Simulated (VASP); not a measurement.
MgSc: single point with PBEsol

Crystal: MgSc.

```
CELL_PARAMETERS angstrom
3.59645 0.00000 0.00000
0.00000 3.59645 0.00000
0.00000 0.00000 3.59645
ATOMIC_POSITIONS crystal
Mg 0.00000 0.00000 0.00000
Sc 0.50000 0.50000 0.50000
```

```yaml
Program: VASP 6.6.1
Task: single point
Functional: PBEsol
Potentials_or_basis: VASP PAW PBE potentials, release 64 (Mg, Sc_sv)
Cutoff: 520 eV
k_mesh: 9 × 9 × 9
Occupations: fermi-dirac, width 0.1 eV
Spin: no spin polarisation
Dipole_correction: no
Further_INCAR_settings: ALGO = Normal; EDIFF = 1e-07; NBANDS = 14
```

The pressure is -1.3 GPa.

Levels at points of the mesh, in eV from the Fermi level:
```csv
k point,band 4,band 5,band 6,band 7,band 8,band 9,band 10,band 11
"(0.00, 0.00, 0.00)",-28.26,-5.98,-0.13,-0.13,2.38,2.38,2.38,5.16
```

Run time: 9.9 s on 1 thread of Intel(R) Xeon(R) 6975P-C (Granite Rapids), on a shared host, peak memory 0.16 GiB.

Caveat: the PAW data sets were made with another functional, which shifts forces and pressure a little.
